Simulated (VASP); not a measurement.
# Na3Ge4Au4 (a cell with a defect) in VASP: notebook

Runs on Na3Ge4Au4 (a cell with a defect). Level: PBE. Tasks: single point.

Everything below comes from runs of VASP 6.6.1. Logs are shortened: lines on timing, memory, paths and dates and some standing lists are left out, and cuts for length are marked.

## Step 1: The structure

The cell holds a defect, 11 atoms: a = 5.691 Å, b = 8.875 Å, c = 5.691 Å, α = 67.05°, β = 100.70°, γ = 112.95°.

## Step 2: Single point, PBE

File INCAR:

```
SYSTEM = Na3Ge4Au4
PREC = Accurate
ENCUT = 520
EDIFF = 1E-6
ISMEAR = -1
SIGMA = 0.05
LREAL = .FALSE.
LASPH = .TRUE.
NELM = 80
ALGO = Fast
ISIF = 2
LWAVE = .FALSE.
LCHARG = .FALSE.
GGA = PE
NBANDS = 72
```

File KPOINTS:

```
regular mesh
0
G
  3 2 3
  0 0 0
```

File POSCAR:

```
Na3Ge4Au4
1.0
   -2.2187942500      3.6317580000      3.7787751500
    8.8751780000      0.0000000000     -0.0000005900
    2.2187942500      3.6317580000     -3.7787751500
Na Ge Au
3 4 4
Direct
    0.2228727881      0.3548161918      0.7736850773
    0.5883086054      0.7973631202      0.4081289325
    0.2220532531      0.8722656537      0.7744231091
    0.6416529702      0.1654387405      1.0046549611
   -0.0079268278      0.1653634807      0.3550598141
    0.6445914582      0.6553434675      1.0047398024
   -0.0085274807      0.6551928112      0.3517714414
    0.1963954017     -0.0004126902      0.2058918652
    0.7905048230     -0.0003063337      0.8000576539
    0.2037163066      0.5014429064      0.1964474708
    0.8002072109      0.5015138750      0.7928446940
```

Potentials or basis: VASP PAW PBE potentials, release 64 (Na_pv, Ge_d, Au).

Command:

```
> cat potpaw_PBE.64/Na_pv/POTCAR potpaw_PBE.64/Ge_d/POTCAR potpaw_PBE.64/Au/POTCAR > POTCAR
> mpirun -np 1 vasp_std > vasp.out
```

OUTCAR:

```text
SYSTEM = Na3Ge4Au4
   PREC = Accurate
   ENCUT = 520
   EDIFF = 1E-6
   ISMEAR = -1
   LREAL = .FALSE.
   LASPH = .TRUE.
   NELM = 80
   ISIF = 2
   GGA = PE

 ion  position               nearest neighbor table
   1  0.223  0.355  0.774-  10 3.02  11 3.02   9 3.12   8 3.12  11 3.18  10 3.18
   2  0.588  0.797  0.408-   8 3.17   9 3.18  10 3.19  11 3.19
   3  0.222  0.872  0.774-   9 2.98   8 2.98   8 3.12   9 3.12
   4  0.642  0.165  0.005-   5 2.55  11 2.58   8 2.60   9 2.63
   5  0.992  0.165  0.355-   4 2.55  10 2.58   9 2.60   8 2.63
   6  0.645  0.655  0.005-   7 2.52  10 2.56  11 2.59   9 2.64
   7  0.991  0.655  0.352-   6 2.52  11 2.56  10 2.59   8 2.64
   8  0.196  1.000  0.206-   4 2.60   5 2.63   7 2.64   9 2.95   3 2.98   1 3.12   3 3.12   2 3.17

   9  0.791  1.000  0.800-   5 2.60   4 2.63   6 2.64   8 2.95   3 2.98   1 3.12   3 3.12   2 3.18

  10  0.204  0.501  0.196-   6 2.56   5 2.58   7 2.59  11 2.93   1 3.02   1 3.18   2 3.19
  11  0.800  0.502  0.793-   7 2.56   4 2.58   6 2.59  10 2.93   1 3.02   1 3.18   2 3.19

  LATTYP: Found a base centered monoclinic cell.
 ALAT       =     8.7640606018
 B/A-ratio  =     0.8287843193
 C/A-ratio  =     0.9999999997
 COS(beta)  =    -0.4872408670

  Lattice vectors:

 A1 = (  -2.2187942500,  -3.6317580000,   3.7787751500)
 A2 = (  -2.2187942500,   3.6317580000,   3.7787751500)
 A3 = (  -4.4375895000,   0.0000000000,  -7.5575497100)

Analysis of symmetry for initial positions (statically):
=====================================================================
 Subroutine PRICEL returns:
 Original cell was already a primitive cell.

 Routine SETGRP: Setting up the symmetry group for a
 base centered monoclinic supercell.

 Subroutine GETGRP returns: Found  1 space group operations
 (whereof  1 operations were pure point group operations)
 out of a pool of  4 trial point group operations.

The static configuration has the point symmetry C_1 .

Analysis of symmetry for dynamics (positions and initial velocities):
=====================================================================
 Subroutine PRICEL returns:
 Original cell was already a primitive cell.

 Routine SETGRP: Setting up the symmetry group for a
 base centered monoclinic supercell.

 Subroutine GETGRP returns: Found  1 space group operations
 (whereof  1 operations were pure point group operations)
 out of a pool of  4 trial point group operations.

The dynamic configuration has the point symmetry C_1 .

 Subroutine INISYM returns: Found  1 space group operations
 (whereof  1 operations are pure point group operations),
 and found     1 'primitive' translations

----------------------------------------------------------------------------------------

                                     Primitive cell

  volume of cell :     243.5987

  direct lattice vectors                    reciprocal lattice vectors
    -2.218794250  3.631758000  3.778775150     0.000000009  0.137674371  0.132318013
     8.875178000  0.000000000 -0.000000590     0.112673801  0.000000000  0.066158999
     2.218794250  3.631758000 -3.778775150    -0.000000009  0.137674371 -0.132318013

  length of vectors
     5.691384342  8.875178000  5.691384342     0.190951012  0.130661389  0.190951012

  position of ions in fractional coordinates (direct lattice)
     0.222872788  0.354816192  0.773685077
     0.588308605  0.797363120  0.408128932
     0.222053253  0.872265654  0.774423109
     0.641652970  0.165438741  0.004654961
     0.992073172  0.165363481  0.355059814
     0.644591458  0.655343468  0.004739802
     0.991472519  0.655192811  0.351771441
     0.196395402  0.999587310  0.205891865
     0.790504823  0.999693666  0.800057654
     0.203716307  0.501442906  0.196447471
     0.800207211  0.501513875  0.792844694

  ion indices of the primitive-cell ions
   primitive index   ion index
                 1           1
                 2           2
                 3           3
                 4           4
                 5           5
                 6           6
                 7           7
                 8           8
                 9           9
                10          10
                11          11

----------------------------------------------------------------------------------------

 KPOINTS: regular mesh

Automatic generation of k-mesh.
 Grid dimensions read from file:
 generate k-points for:    3    2    3

 Generating k-lattice:

  Cartesian coordinates                     Fractional coordinates (reciprocal lattice)
     0.000000003  0.045891457  0.044106004     0.333333333  0.000000000  0.000000000
     0.056336900  0.000000000  0.033079500     0.000000000  0.500000000 -0.000000000
    -0.000000003  0.045891457 -0.044106004     0.000000000  0.000000000  0.333333333

  Length of vectors
     0.063650337  0.065330694  0.063650337

  Shift w.r.t. Gamma in fractional coordinates (k-lattice)
     0.000000000  0.000000000  0.000000000

 Subroutine IBZKPT returns following result:
 ===========================================

 Found     10 irreducible k-points:

 Following reciprocal coordinates:
            Coordinates               Weight
  0.000000  0.000000  0.000000      1.000000
  0.333333  0.000000  0.000000      2.000000
  0.000000  0.000000  0.333333      2.000000
 -0.000000  0.500000  0.000000      1.000000
  0.333333  0.500000  0.000000      2.000000
  0.000000  0.500000  0.333333      2.000000
  0.333333  0.000000  0.333333      2.000000
 -0.333333  0.000000  0.333333      2.000000
  0.333333  0.500000  0.333333      2.000000
 -0.333333  0.500000  0.333333      2.000000
   k-points           NKPTS =     10   k-points in BZ     NKDIM =     10   number of bands    NBANDS=     72
   number of dos      NEDOS =    301   number of ions     NIONS =     11
   total plane-waves  NPLWV = 123480
   dimension x,y,z NGX =    42 NGY =   70 NGZ =   42
   dimension x,y,z NGXF=    84 NGYF=  140 NGZF=   84
   ions per type =               3   4   4
   NGX,Y,Z   is equivalent  to a cutoff of  12.27, 13.11, 12.27 a.u.
   NGXF,Y,Z  is equivalent  to a cutoff of  24.54, 26.22, 24.54 a.u.
 SYSTEM =  Na3Ge4Au4
   PREC   = accura    normal or accurate (medium, high low for compatibility)
   ISTART =      0    job   : 0-new  1-cont  2-samecut
   ICHARG =      2    charge: 1-file 2-atom 10-const
   ISPIN  =      1    spin polarized calculation?
   LNONCOLLINEAR =      F non collinear calculations
   LSORBIT =      F    spin-orbit coupling
   LASPH  =      T    aspherical Exc in radial PAW
   ENCUT  =  520.0 eV  38.22 Ry    6.18 a.u.  10.58 16.50 10.58*2*pi/ulx,y,z
   NELM   =     80;   NELMIN=  2; NELMDL= -5     # of ELM steps
   EDIFF  = 0.1E-05   stopping-criterion for ELM
   LREAL  =      F    real-space projection
   EDIFFG = 0.1E-04   stopping-criterion for IOM
   NSW    =      0    number of steps for IOM
   IBRION =     -1    ionic relax: 0-MD 1-quasi-New 2-CG
   NFREE  =      0    steps in history (QN), initial steepest desc. (CG)
   ISIF   =      2    stress and relaxation
   ISYM   =      2    0-nonsym 1-usesym 2-fastsym
   POTIM  = 0.5000    time-step for ionic-motion
   TEBEG  =    0.0;   TEEND  =   0.0 temperature during run
   PSTRESS=    0.0 pullay stress
   NELECT =     121.0000    total number of electrons
   NUPDOWN=      -1.0000    fix difference up-down
   EMIN   =  10.00;   EMAX   =-10.00  energy-range for DOS
   EFERMI =   0.00;   METHOD = LEGACY
   ISMEAR =    -1;   SIGMA  =   0.05  broadening in eV -4-tet -1-fermi 0-gaus
   EFERMI_NEDOS =   21; number of points for ismear=-14 and -15
   IALGO  =     68    algorithm
   IMIX   =      4    mixing-type and parameters
     AMIX     =   0.40;   BMIX     =  1.00
     AMIX_MAG =   1.60;   BMIX_MAG =  1.00
  volume/ion in A,a.u.               =      22.15       149.44
  Fermi-wavevector in a.u.,A,eV,Ry     =   1.296517  2.450062 22.870807  1.680957
  Thomas-Fermi vector in A             =   2.427968
   LORBIT       =      0    0 simple, 1 ext, 2 COOP (PROOUT), +10 PAW based schemes
   GGA     = PE    functional components
   LHFCALC =     F    Hartree Fock is set to
   AEXX    =    0.0000 exact exchange contribution
   IVDW    =     0    specifies the selected vdW correction
   LEPSILON=     F    determine dielectric tensor
   LRPA    =     F    only Hartree local field effects (RPA)
 non-spin polarized calculation
 RMM-DIIS sequential band-by-band and
  energy-cutoff  :      520.00
  volume of cell :      243.60
 maximum number of plane-waves:      6597
 NGX is ok and might be reduce to    42
   NGX = 21   NGY = 33   NGZ = 21

 number of electron     121.0000015 magnetization

 Free energy of the ion-electron system (eV)
  ---------------------------------------------------
  ext. energy  EPLUGINS =         0.00000000
  ---------------------------------------------------
  free energy    TOTEN  =       -37.33185191 eV

  energy without entropy =      -37.30691197  energy(sigma->0) =      -37.31938194

 E-fermi :   4.2617     XC(G=0):  -9.8060

 val. band max:        4.2550344967   @ k =  -0.0000   0.5000   0.0000
 cond. band min:       4.3383962451   @ k =   0.0000   0.0000   0.3333
 fundamental gap:      0.0833617483
 Fermi energy:         4.2617232789

 k-point     1 :       0.0000    0.0000    0.0000
  band No.  band energies     occupation
      1     -20.1439      2.00000
      2     -20.0826      2.00000
      3     -20.0807      2.00000
      4     -20.0756      2.00000
      5     -20.0708      2.00000
      6     -20.0694      2.00000
[... 64 lines left out ...]
     71       9.1173      0.00000
     72       9.2866      0.00000
[... 673 lines left out ...]
     71       9.8901      0.00000
     72      10.3291      0.00000

------------------------ aborting loop because EDIFF is reached ----------------------------------------

  FORCE on cell =-STRESS in cart. coord.  units (eV):
  Direction    XX          YY          ZZ          XY          YZ          ZX
  --------------------------------------------------------------------------------------
  -------------------------------------------------------------------------------------
  Total       -0.7439253      1.5590158     -0.5505806      0.0013914     -0.0031575      1.1017728
  in kB       -4.8928837     10.2538295     -3.6212329      0.0091517     -0.0207673      7.2464888
  external PRESSURE =       0.5799043 kB  Pullay stress =       0.0000000 kB

 VOLUME and BASIS-vectors are now :
 -----------------------------------------------------------------------------
  energy-cutoff  :      520.00
  volume of cell :      243.60
      direct lattice vectors                 reciprocal lattice vectors
    -2.218794250  3.631758000  3.778775150     0.000000009  0.137674371  0.132318013
     8.875178000  0.000000000 -0.000000590     0.112673801  0.000000000  0.066158999
     2.218794250  3.631758000 -3.778775150    -0.000000009  0.137674371 -0.132318013

 POSITION                                       TOTAL-FORCE (eV/Angst)
 -----------------------------------------------------------------------------------
      4.37120      3.61926     -2.08140        -0.000416      0.000098      0.001206
      6.67696      3.61882      0.68086         0.000241      0.000431     -0.000440
      8.96711      3.61896     -2.08728         0.000252     -0.000319      0.001867
      0.05493      2.34723      2.40707        -0.002024      0.000677     -0.003790
      0.05423      4.89246      2.40713        -0.000128     -0.002887     -0.000731
      4.39659      2.35821      2.41786         0.001101      0.004216     -0.001707
      4.39559      4.87834      2.41729         0.003124     -0.002007      0.000648
      8.89259      1.46101     -0.03589         0.000279     -0.000561      0.001806
      8.89366      5.77654     -0.03610         0.000021      0.002414      0.001669
      4.43427      1.45330      0.02747        -0.001179     -0.004191      0.000186
      4.43469      5.78558      0.02782        -0.001270      0.002127     -0.000714
 -----------------------------------------------------------------------------------
    total drift:                                0.000015      0.000816     -0.000256

  FREE ENERGIE OF THE ION-ELECTRON SYSTEM (eV)
  ---------------------------------------------------
  free  energy   TOTEN  =       -37.3318519074 eV

  energy  without entropy=      -37.3069119729  energy(sigma->0) =      -37.31938194
```

It took 3.1 min on 1 thread of Intel Xeon 6975P-C (Granite Rapids), shared host; peak memory 0.42 GiB.

Results:

```yaml
Free_energy: -37.3319 eV
Pressure: 0.1 GPa
Largest_force: 0.005 eV/Å
Band_gap_on_the_k_mesh: none (metal or under the smearing width)
```

Forces on the atoms (eV/Å):
```
Na   0.000  0.000  0.001
Na   0.000  0.000  0.000
Na   0.000  0.000  0.002
Ge  -0.002  0.001 -0.004
Ge   0.000 -0.003 -0.001
Ge   0.001  0.004 -0.002
Ge   0.003 -0.002  0.001
Au   0.000 -0.001  0.002
Au   0.000  0.002  0.002
Au  -0.001 -0.004  0.000
Au  -0.001  0.002 -0.001
```

Stress tensor (GPa, compression positive):
```
-0.49  0.00  0.72
 0.00  1.03  0.00
 0.72  0.00 -0.36
```

Caveat: the k mesh is coarse (spacing up to 0.41 Å⁻¹), so the values aren't converged. The run has no spin-orbit coupling, so splittings on Au are missing.

(Continued in part 2 of 3.)
